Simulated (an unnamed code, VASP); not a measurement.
## Zn10In18O37 (partly crystallised 47In2O3-53ZnO (mol %)) in two plane-wave programs

One calculation is typed for both programs; each brings its own data sets. How far apart do they land? The cell is taken from a series of runs on this material, whose earlier steps may have relaxed, scaled, displaced or heated it; both programs get it as it stands.

Method: plane waves, with VASP 6.6.1 beside it; PBE, in the unnamed code.

## Step 1: Set-up

The cell holds 65 atoms: 18 In, 10 Zn and 37 O. Its edges and angles: a = 9.530 Å, b = 9.530 Å, c = 9.530 Å, α = 90.0°, β = 90.0°, γ = 90.0°. As first built, before any earlier steps moved the atoms or strained the cell (in the runner's words): 65 atoms (18 Sc, 10 Zn, 37 O) placed at random at 4.13 g/cm^3, melted at 5000 K for 10 ps at fixed volume with the Morse and Coulomb pair potential with partial charges (Pedone, Malavasi, Menziani, Cormack and Segre, J. Phys. Chem. B 110, 11780 (2006)). Quenched from 5000 K to 300 K at 30 K/ps and fixed volume, held 10 ps at zero pressure, then minimised at fixed cell. Then Sc was replaced by In and the cell scaled by 1.027 (the potential has no terms for the new elements, so the cell is a start for a DFT relaxation).

## Step 2: unnamed code: single point, PBE

The unnamed code runs on its default PAW (the set named soft_2) files.

A single point takes one fixed geometry, so differences don't come from the geometry; what else differs is listed under the comparison.

The input, input.yaml:

```yaml
crystal:
  lattice:
    - [9.52987, 0.0, 0.0]
    - [0.0, 9.52987, 0.0]
    - [0.0, 0.0, 9.52987]
  atoms:
    - { symbol: In, position: [0.25902, 0.79016, 0.70138] }
    - { symbol: In, position: [0.43525, 0.07116, 0.73984] }
    - { symbol: In, position: [0.02071, 0.88105, 0.41647] }
    - { symbol: In, position: [0.69807, 0.90584, 0.59994] }
    - { symbol: In, position: [0.89906, 0.76146, 0.06967] }
    - { symbol: In, position: [0.46603, 0.44331, 0.29485] }
    - { symbol: In, position: [0.73354, 0.09162, 0.89858] }
    - { symbol: In, position: [0.55911, 0.02964, 0.17171] }
    - { symbol: In, position: [0.78563, 0.4774, 0.47441] }
    - { symbol: In, position: [0.09424, 0.49933, 0.63604] }
    - { symbol: In, position: [0.66901, 0.72936, 0.31152] }
    - { symbol: In, position: [0.34338, 0.50274, 0.87689] }
    - { symbol: In, position: [0.64699, 0.52673, 0.02486] }
    - { symbol: In, position: [0.2249, 0.18333, 0.42175] }
    - { symbol: In, position: [0.89945, 0.19852, 0.61354] }
    - { symbol: In, position: [0.22772, 0.82914, 0.07586] }
    - { symbol: In, position: [0.08582, 0.47371, 0.24099] }
    - { symbol: In, position: [0.92399, 0.37714, 0.91287] }
    - { symbol: Zn, position: [0.98463, 0.10083, 0.13081] }
    - { symbol: Zn, position: [0.50357, 0.60619, 0.59486] }
    - { symbol: Zn, position: [0.18707, 0.22022, 0.78639] }
    - { symbol: Zn, position: [0.83365, 0.66302, 0.75106] }
    - { symbol: Zn, position: [0.5909, 0.3587, 0.74794] }
    - { symbol: Zn, position: [0.00497, 0.93973, 0.7925] }
    - { symbol: Zn, position: [0.40266, 0.86438, 0.40432] }
    - { symbol: Zn, position: [0.5433, 0.79655, 0.89565] }
    - { symbol: Zn, position: [0.76536, 0.2721, 0.21834] }
    - { symbol: Zn, position: [0.59107, 0.1981, 0.46878] }
    - { symbol: O, position: [0.91112, 0.97929, 0.5786] }
    - { symbol: O, position: [0.87526, 0.79468, 0.28406] }
    - { symbol: O, position: [0.96486, 0.3235, 0.12901] }
    - { symbol: O, position: [0.10101, 0.66166, 0.13586] }
    - { symbol: O, position: [0.2599, 0.37116, 0.31976] }
    - { symbol: O, position: [0.80481, 0.25816, 0.42694] }
    - { symbol: O, position: [0.13304, 0.41839, 0.85524] }
    - { symbol: O, position: [0.52848, 0.01544, 0.94126] }
    - { symbol: O, position: [0.70439, 0.32022, 0.93706] }
    - { symbol: O, position: [0.3964, 0.28376, 0.80204] }
    - { symbol: O, position: [0.61454, 0.93399, 0.38695] }
    - { symbol: O, position: [0.30267, 0.57225, 0.66014] }
    - { symbol: O, position: [0.7292, 0.68574, 0.54809] }
    - { symbol: O, position: [0.66438, 0.12873, 0.6815] }
    - { symbol: O, position: [0.77527, 0.87152, 0.81882] }
    - { symbol: O, position: [0.47296, 0.65551, 0.38064] }
    - { symbol: O, position: [0.86945, 0.42585, 0.68498] }
    - { symbol: O, position: [0.22065, 0.00589, 0.76986] }
    - { symbol: O, position: [0.85142, 0.58293, 0.95288] }
    - { symbol: O, position: [0.43799, 0.48813, 0.07829] }
    - { symbol: O, position: [0.04119, 0.71715, 0.72198] }
    - { symbol: O, position: [0.64966, 0.75042, 0.08699] }
    - { symbol: O, position: [0.40194, 0.11664, 0.52379] }
    - { symbol: O, position: [0.36742, 0.92926, 0.20507] }
    - { symbol: O, position: [0.70295, 0.5045, 0.25566] }
    - { symbol: O, position: [0.56883, 0.5679, 0.81412] }
    - { symbol: O, position: [0.21676, 0.83922, 0.49167] }
    - { symbol: O, position: [0.08154, 0.06423, 0.3111] }
    - { symbol: O, position: [0.48845, 0.85471, 0.67645] }
    - { symbol: O, position: [0.99873, 0.52533, 0.43504] }
    - { symbol: O, position: [0.77243, 0.07711, 0.11604] }
    - { symbol: O, position: [0.55136, 0.23444, 0.25986] }
    - { symbol: O, position: [0.03667, 0.92463, 0.01273] }
    - { symbol: O, position: [0.11044, 0.26692, 0.59087] }
    - { symbol: O, position: [0.57662, 0.40945, 0.53471] }
    - { symbol: O, position: [0.93934, 0.16166, 0.83247] }
    - { symbol: O, position: [0.32984, 0.73575, 0.90901] }
kpoints:
  mp_grid: { grid: [2, 2, 2] }
hamiltonian:
  xc: pbe
scf:
  occupations: { method: gaussian, width: 0.025 }
output:
  forces: true
```

On the command line:

```bash
> dft run input.yaml --threads 4 --pin off --max-ram 8192MiB --backend cpu --events-out ev --progress --plain --runs-dir out
```

Numbers of over 12 decimals in the logs are rounded to 6 here.

Output:

```text
Engine: dft, aarch64-unknown-linux-gnu
Pseudopotentials: kind: paw
Pseudopotential: In, paw, valence charge 13, recommended cutoff 420 eV (normal), In.paw
Pseudopotential: Zn, paw, valence charge 12, recommended cutoff 420 eV (normal), Zn.paw
Pseudopotential: O, paw, valence charge 6, recommended cutoff 420 eV (normal), O.paw
Functional definition: PBE
  parameter kappa = 0.804
  parameter beta = 0.066725
  exchange = pbe_x(kappa = kappa, mu = beta*pi^2/3)
  correlation = pbe_c(beta = beta)
Crystal: 65 atoms, lattice volume = 865.488 Å³
Basis set: ecut = 420 eV, 16879 PW (Γ), exchange–correlation on 128×128×128 points (8 copies of the dense FFT grid, shifted against one another)
Bands: 353, of which v1, the nominal top of the filled ones, is band 288 counted from 1 (287 counted from 0)
Symmetry: 1 space group operations
Space group: P1 (ITA 1), of the structure as read, at distance tolerance 9.5e-5 Å
k-points: 8
Non-local potential: In, projectors of the file, l = 0: 2, l = 1: 2, l = 2: 2, l = 3: 2
Non-local potential: Zn, projectors of the file, l = 0: 2, l = 1: 2, l = 2: 3, l = 3: 1
Non-local potential: O, projectors of the file, l = 0: 2, l = 1: 2, l = 2: 1
PAW form: soft (Blöchl's): semilocal exchange-correlation on the pseudo side does not see the compensation charge
PAW one-centre angular grid: In, 590 points (default); XC on 64 Gauss nodes
PAW one-centre angular grid: Zn, 590 points (default); XC on 64 Gauss nodes
PAW one-centre angular grid: O, 110 points (default); XC on 64 Gauss nodes
Initial density: superposition of atomic densities (neutral atoms: chi_scale 0, normalization atom), corrected by the library's trained network
Initial wavefunctions: pseudopotential atomic-orbital guess
Functional: x = pbe(κ = 0.804, μ = 0.219515), c = pbe(β = 0.066725)
SCF iter   1: F=—  HF=-154942.707411 eV  |F-HF|=—  |Δ(HF+E_count)|=         —  Δρ=2.17e-3  dr2=5.53e-2  ethr=1.77e-3  ⟨swp⟩=6.0  Hψ=11673  notcnv=0  defer=48
preconditioner: auto → Resta (q_TF=auto, 2.549 Å⁻¹)  ε∞=5.2  [insulator: Δε(μ)=0.615 eV  Ē_g=14.772 eV  σ=0.025 eV  W_gap=1.00  n_scr=250 (ndim 8)  ℏωp=30.3 eV  f_vac=0.075  D(μ)=0.00/eV (n_scr^D=0)  ε∞_Penn≈5.2]
SCF iter   2: F=—  HF=-154942.708360 eV  |F-HF|=—  |Δ(HF+E_count)|=   9.50e-4  Δρ=1.18e-3  dr2=9.87e-3  ethr=9.61e-6  ⟨swp⟩=2.0  Hψ=5597  notcnv=0  defer=475
SCF iter   3: F=—  HF=-154942.708496 eV  |F-HF|=—  |Δ(HF+E_count)|=   1.36e-4  Δρ=4.97e-4  dr2=3.79e-3  ethr=1.71e-6  ⟨swp⟩=2.0  Hψ=4652  notcnv=0  defer=315
automatic band count: iteration 3 solves 333 bands in place of 353: the levels show a gap, and the empty bands left out lie too high to hold charge; the band table lists the bands solved (type scf.n_extra_bands for more)
SCF iter   4: F=—  HF=-154942.708548 eV  |F-HF|=—  |Δ(HF+E_count)|=   5.20e-5  Δρ=1.61e-4  dr2=2.41e-4  ethr=6.57e-7  ⟨swp⟩=2.0  Hψ=3631  notcnv=0  defer=315
SCF iter   5: F=—  HF=-154942.708572 eV  |F-HF|=—  |Δ(HF+E_count)|=   2.38e-5  Δρ=9.21e-5  dr2=7.25e-5  ethr=4.18e-8  ⟨swp⟩=2.0  Hψ=4543  notcnv=0  defer=315
SCF iter   6: F=—  HF=-154942.709805 eV  |F-HF|=—  |Δ(HF+E_count)|=   1.23e-3  Δρ=3.39e-5  dr2=1.04e-5  ethr=1.26e-8  ⟨swp⟩=2.0  Hψ=4653  notcnv=0  defer=315
SCF iter   7: F=—  HF=-154942.709809 eV  |F-HF|=—  |Δ(HF+E_count)|=   3.98e-6  Δρ=1.54e-5  dr2=2.43e-6  ethr=1.81e-9  ⟨swp⟩=2.0  Hψ=4584  notcnv=0  defer=315
SCF iter   8: F=—  HF=-154942.709810 eV  |F-HF|=—  |Δ(HF+E_count)|=   1.28e-6  Δρ=7.04e-6  dr2=5.36e-7  ethr=4.21e-10  ⟨swp⟩=2.0  Hψ=4619  notcnv=0  defer=315
SCF iter   9: F=—  HF=-154942.709811 eV  |F-HF|=—  |Δ(HF+E_count)|=   3.81e-7  Δρ=4.56e-6  dr2=1.84e-7  ethr=9.31e-11  ⟨swp⟩=2.0  Hψ=4618  notcnv=0  defer=315
SCF iter  10: F=-154942.709811 eV  HF=-154942.709811 eV  |F-HF|=2.12e-8  |Δ(HF+E_count)|=   3.11e-8  Δρ=1.62e-6  dr2=3.10e-8  ethr=1.74e-11  ⟨swp⟩=4.0  Hψ=8472  notcnv=0
SCF 1 converged in 10 iterations: F = -154942.709811 eV  dr2 = 3.10e-8
  greatest PAW one-centre occupation: 0.992 electrons in one spin orbital (limit 2), on the Zn atom at site 27 (counted from 0), in its partial waves of l = 2
SCF converged after 10 iterations
Free energy (F): -154942.709811 eV
Harris-Foulkes:  -154942.709811 eV  (|F-HF|=2.12e-8)
Internal energy: -154942.709811 eV  (E = F + TS)
E sigma→0 (E₀):  -154942.709811 eV
Fermi energy:    7.979996 eV
--- Per-component energies (eV) ---
  E_band       = -63.824670
  E_kinetic    = 12179.914855
  E_local      = -53304.341631  (includes V_loc(G=0)·N_el)
  E_nonlocal   = 14666.641444
  E_hartree    = 21565.615472
  E_xc         = -7929.739781
  E_vxc        = -5736.961519  (∫ρ·V_xc dr)
  E_paw        = -99074.484658  (= ΣΔE_a)
  E_vpaw       = -11000.409701  (= ΣTr[D̂ρ^β])
  E_aug_tail   = 0.085856  (compensation charges beyond the density's cutoff)
  E_ewald      = -43046.401368
  E_smearing   = -0.000000  (= −TS)
  E_closure    = 0.000000  (closes the sum)
  Σ components = -154942.709811   (vs F -154942.709811, Δ=0.00e0)
--- Forces (eV/Å), atoms counted from 1 ---
  atom   1  In    -0.46765017     0.13550540    -0.21051922
  atom   2  In    -0.06401417     0.16246037     0.06240702
  atom   3  In     0.15632786    -0.46842223     0.03574860
  atom   4  In     0.07177981     0.02628066     0.09967504
  atom   5  In    -0.43276315    -0.12816426     0.08306798
  atom   6  In     0.00334400     0.26016818    -0.15392880
  atom   7  In    -0.11097364    -0.10003576     0.00150274
  atom   8  In    -0.46040316    -0.17744125    -0.19730002
  atom   9  In     0.23247048    -0.08443154    -0.04151181
  atom  10  In    -0.23961493     0.17470411    -0.49412375
  atom  11  In    -0.00429791    -0.09333036    -0.17060263
  atom  12  In     0.07849236    -0.17419569     0.59774405
  atom  13  In    -0.32342862    -0.13463898     0.29640579
  atom  14  In     0.20767690    -0.33915261     0.13575114
  atom  15  In    -0.07894160     0.12888797    -0.48348950
  atom  16  In     0.67211086    -0.09517518     0.18082205
  atom  17  In    -0.02421896     0.31365832     0.25014515
  atom  18  In    -0.05905235     0.07214436     0.02819057
  atom  19  Zn     0.23056327    -0.14375704     0.51861429
  atom  20  Zn     0.18790672    -0.05158252    -0.30735365
  atom  21  Zn     0.08494352     0.03929558    -0.23817675
  atom  22  Zn     0.19589384     0.12977019    -0.03782391
  atom  23  Zn     0.09864570    -0.06470575    -0.00119154
  atom  24  Zn    -0.10551374    -0.22685738    -0.19959507
[...]
atom  58  O      0.22136775     0.21386597    -0.18428194
  atom  59  O      0.54588468     0.12419600     0.45669197
  atom  60  O      0.40490972    -0.10571265     0.11523523
  atom  61  O     -0.10342307     0.67243078    -0.13258906
  atom  62  O      0.24967580     0.05365985     0.31398648
  atom  63  O     -0.29915483     0.01977375     0.24982685
  atom  64  O      0.62257063    -0.58398347     0.15679791
  atom  65  O      0.42457070     0.04650091     0.12456035
  max |Σ_I F_I| component: 5.74e-5 eV/Å
```

Wall time 55 s (4 threads of Arm Neoverse V2, shared host); peak memory 6.2 GiB.

The column dr2 measures how far the density is from self-consistency, as an energy; F and HF (Harris–Foulkes) agree once it is small.

[end of part 1 of 2]

[Lines on the potential files, build, host, timing and source positions are cut from VASP's logs without a mark.]

[Logs are printed without paths, hosts, clocks, repeated set-up lines and the standing remarks that a program may print on its own settings, such as how far it seeks lower states.]

[Hosts, paths, dates, database ids (printed as entryN), source tags and the programs' standing remarks are cut or masked in the printed files.]

[VASP runs that did not converge can be left out without a line of their own.]
